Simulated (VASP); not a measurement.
# ZrGeSe (P4/nmm) in VASP: band structure with r2SCAN

Aim: the band structure of ZrGeSe with r2SCAN.

Program: VASP 6.6.1. These are calculated values, not measurements. Logs are shortened: lines on timing, memory, paths and dates and some standing lists are left out, and cuts for length are marked.

**1. Starting point**

The structure is tetragonal, space group P4/nmm (No. 129). The conventional cell has a = 3.690 Å, b = 3.690 Å, c = 8.240 Å, α = 90.00°, β = 90.00°, γ = 90.00°. Zr (site symmetry 4mm) has 5 Se at 2.77 to 2.88 Å and 4 Ge at 2.88 Å as nearest neighbours. Se (site symmetry 4mm) has 5 Zr at 2.77 to 2.88 Å as nearest neighbours. Around Ge (site symmetry -4m2) lie 4 Ge at 2.61 Å and 4 Zr at 2.88 Å.

**2. Band structure, r2SCAN**

Input file INCAR:

```
ALGO = Normal
EDIFF = 1E-7
ENCUT = 520
ISIF = 2
ISMEAR = -1
LASPH = T
LCHARG = F
LMAXMIX = 4
LMIXTAU = T
LREAL = F
LWAVE = F
METAGGA = R2SCAN
NELM = 60
PREC = Accurate
SIGMA = 0.05
```

Input file KPOINTS:

```
k-points
0
Gamma
  5 5 3
```

Input file POSCAR:

```
ZrGeSe
1.0
    3.6900000000      0.0000000000      0.0000000000
    0.0000000000      3.6900000000      0.0000000000
    0.0000000000      0.0000000000      8.2400000000
Zr Se Ge
2 2 2
Direct
    0.5000000000      0.0000000000      0.7320000000
    0.0000000000      0.5000000000      0.2680000000
    0.5000000000      0.0000000000      0.3820000000
    0.0000000000      0.5000000000      0.6180000000
    0.5000000000      0.5000000000      0.0000000000
    0.0000000000      0.0000000000      0.0000000000
```

Input file KPOINTS_OPT:

```
path GXMGZRAZ,XR,MA
15
line-mode
reciprocal
 0.0000000000  0.0000000000  0.0000000000  G
 0.0000000000  0.5000000000  0.0000000000  X

 0.0000000000  0.5000000000  0.0000000000  X
 0.5000000000  0.5000000000  0.0000000000  M

 0.5000000000  0.5000000000  0.0000000000  M
 0.0000000000  0.0000000000  0.0000000000  G

 0.0000000000  0.0000000000  0.0000000000  G
 0.0000000000  0.0000000000  0.5000000000  Z

 0.0000000000  0.0000000000  0.5000000000  Z
 0.0000000000  0.5000000000  0.5000000000  R

 0.0000000000  0.5000000000  0.5000000000  R
 0.5000000000  0.5000000000  0.5000000000  A

 0.5000000000  0.5000000000  0.5000000000  A
 0.0000000000  0.0000000000  0.5000000000  Z

 0.0000000000  0.5000000000  0.0000000000  X
 0.0000000000  0.5000000000  0.5000000000  R

 0.5000000000  0.5000000000  0.0000000000  M
 0.5000000000  0.5000000000  0.5000000000  A
```

Potentials or basis: VASP PAW PBE potentials, release 64 (Zr_sv, Se, Ge_d).

Started as:

```
> cat potpaw_PBE.64/Zr_sv/POTCAR potpaw_PBE.64/Se/POTCAR potpaw_PBE.64/Ge_d/POTCAR > POTCAR
> mpirun -np 1 vasp_std > vasp.out
```

OUTCAR:

```text
EDIFF = 1E-7
   ENCUT = 520
   ISIF = 2
   ISMEAR = -1
   LASPH = T
   LREAL = F
   METAGGA = R2SCAN
   NELM = 60
   PREC = Accurate

 ion  position               nearest neighbor table
   1  0.500  0.000  0.732-   4 2.77   4 2.77   4 2.77   4 2.77   5 2.88   6 2.88   6 2.88   5 2.88
                             3 2.88
   2  0.000  0.500  0.268-   3 2.77   3 2.77   3 2.77   3 2.77   6 2.88   6 2.88   5 2.88   5 2.88
                             4 2.88
   3  0.500  0.000  0.382-   2 2.77   2 2.77   2 2.77   2 2.77   1 2.88
   4  0.000  0.500  0.618-   1 2.77   1 2.77   1 2.77   1 2.77   2 2.88
   5  0.500  0.500  0.000-   6 2.61   6 2.61   6 2.61   6 2.61   2 2.88   2 2.88   1 2.88   1 2.88

   6  0.000  0.000  0.000-   5 2.61   5 2.61   5 2.61   5 2.61   2 2.88   1 2.88   1 2.88   2 2.88

  LATTYP: Found a simple tetragonal cell.
 ALAT       =     3.6900000000
 C/A-ratio  =     2.2330623306

  Lattice vectors:

 A1 = (   3.6900000000,   0.0000000000,   0.0000000000)
 A2 = (   0.0000000000,   3.6900000000,   0.0000000000)
 A3 = (   0.0000000000,   0.0000000000,   8.2400000000)

Analysis of symmetry for initial positions (statically):
=====================================================================
 Subroutine PRICEL returns:
 Original cell was already a primitive cell.

 Routine SETGRP: Setting up the symmetry group for a
 simple tetragonal supercell.

 Subroutine GETGRP returns: Found 16 space group operations
 (whereof  8 operations were pure point group operations)
 out of a pool of 16 trial point group operations.

The static configuration has the point symmetry D_2d.
 The point group associated with its full space group is D_4h.

Analysis of symmetry for dynamics (positions and initial velocities):
=====================================================================
 Subroutine PRICEL returns:
 Original cell was already a primitive cell.

 Routine SETGRP: Setting up the symmetry group for a
 simple tetragonal supercell.

 Subroutine GETGRP returns: Found 16 space group operations
 (whereof  8 operations were pure point group operations)
 out of a pool of 16 trial point group operations.

The dynamic configuration has the point symmetry D_2d.
 The point group associated with its full space group is D_4h.

 Subroutine INISYM returns: Found 16 space group operations
 (whereof  8 operations are pure point group operations),
 and found     1 'primitive' translations

----------------------------------------------------------------------------------------

                                     Primitive cell

  volume of cell :     112.1967

  direct lattice vectors                    reciprocal lattice vectors
     3.690000000  0.000000000  0.000000000     0.271002710  0.000000000  0.000000000
     0.000000000  3.690000000  0.000000000     0.000000000  0.271002710  0.000000000
     0.000000000  0.000000000  8.240000000     0.000000000  0.000000000  0.121359223

  length of vectors
     3.690000000  3.690000000  8.240000000     0.271002710  0.271002710  0.121359223

  position of ions in fractional coordinates (direct lattice)
     0.500000000  0.000000000  0.732000000
     0.000000000  0.500000000  0.268000000
     0.500000000  0.000000000  0.382000000
     0.000000000  0.500000000  0.618000000
     0.500000000  0.500000000  0.000000000
     0.000000000  0.000000000  0.000000000

  ion indices of the primitive-cell ions
   primitive index   ion index
                 1           1
                 2           2
                 3           3
                 4           4
                 5           5
                 6           6

----------------------------------------------------------------------------------------

 KPOINTS: k-points

Automatic generation of k-mesh.
 Grid dimensions read from file:
 generate k-points for:    5    5    3

 Generating k-lattice:

  Cartesian coordinates                     Fractional coordinates (reciprocal lattice)
     0.054200542  0.000000000  0.000000000     0.200000000  0.000000000  0.000000000
     0.000000000  0.054200542  0.000000000     0.000000000  0.200000000  0.000000000
     0.000000000  0.000000000  0.040453074     0.000000000  0.000000000  0.333333333

  Length of vectors
     0.054200542  0.054200542  0.040453074

  Shift w.r.t. Gamma in fractional coordinates (k-lattice)
     0.000000000  0.000000000  0.000000000

 Subroutine IBZKPT returns following result:
 ===========================================

 Found     12 irreducible k-points:

 Following reciprocal coordinates:
            Coordinates               Weight
  0.000000  0.000000  0.000000      1.000000
  0.200000  0.000000  0.000000      4.000000
  0.400000  0.000000  0.000000      4.000000
  0.200000  0.200000  0.000000      4.000000
  0.400000  0.200000  0.000000      8.000000
  0.400000  0.400000  0.000000      4.000000
  0.000000  0.000000  0.333333      2.000000
  0.200000  0.000000  0.333333      8.000000
  0.400000  0.000000  0.333333      8.000000
  0.200000  0.200000  0.333333      8.000000
  0.400000  0.200000  0.333333     16.000000
  0.400000  0.400000  0.333333      8.000000
   k-points           NKPTS =     12   k-points in BZ     NKDIM =     12   number of bands    NBANDS=     38
   number of dos      NEDOS =    301   number of ions     NIONS =      6
   total plane-waves  NPLWV =  50176
   dimension x,y,z NGX =    28 NGY =   28 NGZ =   64
   dimension x,y,z NGXF=    56 NGYF=   56 NGZF=  128
   ions per type =               2   2   2
   NGX,Y,Z   is equivalent  to a cutoff of  12.61, 12.61, 12.91 a.u.
   NGXF,Y,Z  is equivalent  to a cutoff of  25.23, 25.23, 25.82 a.u.
 SYSTEM =  unknown system
   PREC   = accura    normal or accurate (medium, high low for compatibility)
   ISTART =      0    job   : 0-new  1-cont  2-samecut
   ICHARG =      2    charge: 1-file 2-atom 10-const
   ISPIN  =      1    spin polarized calculation?
   LNONCOLLINEAR =      F non collinear calculations
   LSORBIT =      F    spin-orbit coupling
   LASPH  =      T    aspherical Exc in radial PAW
   ENCUT  =  520.0 eV  38.22 Ry    6.18 a.u.   6.86  6.86 15.32*2*pi/ulx,y,z
   NELM   =     60;   NELMIN=  2; NELMDL= -5     # of ELM steps
   EDIFF  = 0.1E-06   stopping-criterion for ELM
   LREAL  =      F    real-space projection
   EDIFFG = 0.1E-05   stopping-criterion for IOM
   NSW    =      0    number of steps for IOM
   IBRION =     -1    ionic relax: 0-MD 1-quasi-New 2-CG
   NFREE  =      0    steps in history (QN), initial steepest desc. (CG)
   ISIF   =      2    stress and relaxation
   ISYM   =      2    0-nonsym 1-usesym 2-fastsym
   POTIM  = 0.5000    time-step for ionic-motion
   TEBEG  =    0.0;   TEEND  =   0.0 temperature during run
   PSTRESS=    0.0 pullay stress
   NELECT =      64.0000    total number of electrons
   NUPDOWN=      -1.0000    fix difference up-down
   EMIN   =  10.00;   EMAX   =-10.00  energy-range for DOS
   EFERMI =   0.00;   METHOD = LEGACY
   ISMEAR =    -1;   SIGMA  =   0.05  broadening in eV -4-tet -1-fermi 0-gaus
   EFERMI_NEDOS =   21; number of points for ismear=-14 and -15
   IALGO  =     38    algorithm
   IMIX   =      4    mixing-type and parameters
     AMIX     =   0.40;   BMIX     =  1.00
     AMIX_MAG =   1.60;   BMIX_MAG =  1.00
  volume/ion in A,a.u.               =      18.70       126.19
  Fermi-wavevector in a.u.,A,eV,Ry     =   1.357714  2.565707 25.080793  1.843386
  Thomas-Fermi vector in A             =   2.484609
   LORBIT       =      0    0 simple, 1 ext, 2 COOP (PROOUT), +10 PAW based schemes
   METAGGA = R2SCAN    functional components
   LHFCALC =     F    Hartree Fock is set to
   AEXX    =    0.0000 exact exchange contribution
   IVDW    =     0    specifies the selected vdW correction
   LEPSILON=     F    determine dielectric tensor
   LRPA    =     F    only Hartree local field effects (RPA)
 non-spin polarized calculation
  energy-cutoff  :      520.00
  volume of cell :      112.20
 maximum number of plane-waves:      3039
 NGX is ok and might be reduce to    28
   NGX = 13   NGY = 13   NGZ = 31

 number of electron      64.0000027 magnetization

 Free energy of the ion-electron system (eV)
  ---------------------------------------------------
  ext. energy  EPLUGINS =         0.00000000
  ---------------------------------------------------
  free energy    TOTEN  =      -108.82586748 eV

  energy without entropy =     -108.80674390  energy(sigma->0) =     -108.81630569

 E-fermi :   8.9774     XC(G=0): -12.1870

 val. band max:        8.9527967024   @ k =   0.4000   0.0000   0.0000
 cond. band min:       9.0789182643   @ k =   0.4000   0.0000   0.3333
 fundamental gap:      0.1261215620
 Fermi energy:         8.9773834664

 k-point     1 :       0.0000    0.0000    0.0000
  band No.  band energies     occupation
      1     -42.6651      2.00000
      2     -42.6638      2.00000
      3     -20.0581      2.00000
      4     -20.0120      2.00000
      5     -19.9820      2.00000
      6     -19.9820      2.00000
[... 30 lines left out ...]
     37      10.1498      0.00000
     38      10.1742      0.00000

 k-point     2 :       0.2000    0.0000    0.0000
  band No.  band energies     occupation
      1     -42.6618      2.00000
      2     -42.6607      2.00000
      3     -20.0553      2.00000
      4     -20.0441      2.00000
      5     -20.0336      2.00000
      6     -20.0089      2.00000
[... 30 lines left out ...]
     37      10.3978      0.00000
     38      11.5154      0.00000

 k-point     3 :       0.4000    0.0000    0.0000
  band No.  band energies     occupation
      1     -42.6562      2.00000
      2     -42.6558      2.00000
      3     -20.1436      2.00000
      4     -20.1429      2.00000
      5     -20.0210      2.00000
      6     -20.0078      2.00000
[... 30 lines left out ...]
     37      11.2465      0.00000
     38      11.3008      0.00000

 k-point     4 :       0.2000    0.2000    0.0000
  band No.  band energies     occupation
      1     -42.6585      2.00000
      2     -42.6576      2.00000
      3     -20.0509      2.00000
      4     -20.0375      2.00000
      5     -20.0314      2.00000
      6     -20.0259      2.00000
[... 30 lines left out ...]
     37      10.8432      0.00000
     38      11.3460      0.00000
[... 211 lines left out ...]
      4     -20.0404      2.00000
      5     -20.0310      2.00000
      6     -20.0263      2.00000
[... 30 lines left out ...]
     37      11.2450      0.00000
     38      11.2815      0.00000

 k-point    11 :       0.4000    0.2000    0.3333
  band No.  band energies     occupation
      1     -42.6530      2.00000
      2     -42.6527      2.00000
      3     -20.1304      2.00000
      4     -20.1299      2.00000
      5     -20.0200      2.00000
      6     -20.0191      2.00000
[... 30 lines left out ...]
     37      11.2320      0.00000
     38      11.2977      0.00000

 k-point    12 :       0.4000    0.4000    0.3333
  band No.  band energies     occupation
      1     -42.6478      2.00000
      2     -42.6477      2.00000
      3     -20.1124      2.00000
      4     -20.1082      2.00000
      5     -20.1067      2.00000
      6     -20.1024      2.00000
[... 30 lines left out ...]
     37      11.5629      0.00000
     38      12.0950      0.00000

------------------------ aborting loop because EDIFF is reached ----------------------------------------

  FORCE on cell =-STRESS in cart. coord.  units (eV):
  Direction    XX          YY          ZZ          XY          YZ          ZX
  --------------------------------------------------------------------------------------
  -------------------------------------------------------------------------------------
  Total        2.7044472      2.7044472      2.1794334      0.0000000     -0.0000000      0.0000000
  in kB       38.6197217     38.6197217     31.1224836      0.0000000     -0.0000000      0.0000000
  external PRESSURE =      36.1206423 kB  Pullay stress =       0.0000000 kB

 VOLUME and BASIS-vectors are now :
 -----------------------------------------------------------------------------
  energy-cutoff  :      520.00
  volume of cell :      112.20
      direct lattice vectors                 reciprocal lattice vectors
     3.690000000  0.000000000  0.000000000     0.271002710  0.000000000  0.000000000
     0.000000000  3.690000000  0.000000000     0.000000000  0.271002710  0.000000000
     0.000000000  0.000000000  8.240000000     0.000000000  0.000000000  0.121359223

 POSITION                                       TOTAL-FORCE (eV/Angst)
 -----------------------------------------------------------------------------------
      1.84500      0.00000      6.03168         0.000000     -0.000000      0.486867
      0.00000      1.84500      2.20832         0.000000      0.000000     -0.486867
      1.84500      0.00000      3.14768         0.000000     -0.000000     -0.111884
      0.00000      1.84500      5.09232         0.000000     -0.000000      0.111884
      1.84500      1.84500      0.00000         0.000000     -0.000000     -0.000000
      0.00000      0.00000      0.00000        -0.000000      0.000000     -0.000000
 -----------------------------------------------------------------------------------
    total drift:                                0.000000      0.000000      0.000000

  FREE ENERGIE OF THE ION-ELECTRON SYSTEM (eV)
  ---------------------------------------------------
  free  energy   TOTEN  =      -108.8258674835 eV

  energy  without entropy=     -108.8067439048  energy(sigma->0) =     -108.81630569
```

Wall time 11 min (1 thread of Intel Xeon 6975P-C (Granite Rapids), shared host); peak memory 0.26 GiB.

Results:

```
Free energy             : -108.8259 eV
Pressure                : 3.6 GPa
Largest force           : 0.487 eV/Å
Band gap along the path : none (metal or under the smearing width)
```

Forces in eV/Å, atoms in the order of the input:
```
Zr   0.000  0.000  0.487
Zr   0.000  0.000 -0.487
Se   0.000  0.000 -0.112
Se   0.000  0.000  0.112
Ge   0.000  0.000  0.000
Ge   0.000  0.000  0.000
```

Levels at the corners of the path, in eV from the Fermi level:
```csv
point,band 28,band 29,band 30,band 31,band 32,band 33,band 34,band 35,band 36,band 37
Γ,-2.98,-2.40,-2.12,-2.12,-1.20,-0.36,0.32,1.03,1.17,1.17
X,-3.77,-2.15,-2.15,-0.76,-0.76,0.60,0.60,1.87,1.87,2.73
X,-3.77,-2.15,-2.15,-0.76,-0.76,0.60,0.60,1.87,1.87,2.73
M,-4.64,-4.02,-4.02,-2.59,-2.59,2.70,2.70,2.80,2.80,2.87
M,-4.64,-4.02,-4.02,-2.59,-2.59,2.70,2.70,2.80,2.80,2.87
Γ,-2.98,-2.40,-2.12,-2.12,-1.20,-0.36,0.32,1.03,1.17,1.17
Γ,-2.98,-2.40,-2.12,-2.12,-1.20,-0.36,0.32,1.03,1.17,1.17
Z,-3.10,-3.10,-2.64,-2.07,-2.07,0.08,0.88,1.06,1.17,1.48
Z,-3.10,-3.10,-2.64,-2.07,-2.07,0.08,0.88,1.06,1.17,1.48
R,-4.21,-2.12,-2.12,-0.49,-0.49,0.77,0.77,1.72,1.72,2.39
R,-4.21,-2.12,-2.12,-0.49,-0.49,0.77,0.77,1.72,1.72,2.39
A,-4.02,-3.92,-3.92,-2.60,-2.60,1.47,1.47,2.70,2.70,2.74
A,-4.02,-3.92,-3.92,-2.60,-2.60,1.47,1.47,2.70,2.70,2.74
Z,-3.10,-3.10,-2.64,-2.07,-2.07,0.08,0.88,1.06,1.17,1.48
X,-3.77,-2.15,-2.15,-0.76,-0.76,0.60,0.60,1.87,1.87,2.73
R,-4.21,-2.12,-2.12,-0.49,-0.49,0.77,0.77,1.72,1.72,2.39
M,-4.64,-4.02,-4.02,-2.59,-2.59,2.70,2.70,2.80,2.80,2.87
A,-4.02,-3.92,-3.92,-2.60,-2.60,1.47,1.47,2.70,2.70,2.74
```

Caveat: the PAW data sets were made with another functional, which shifts forces and pressure a little.
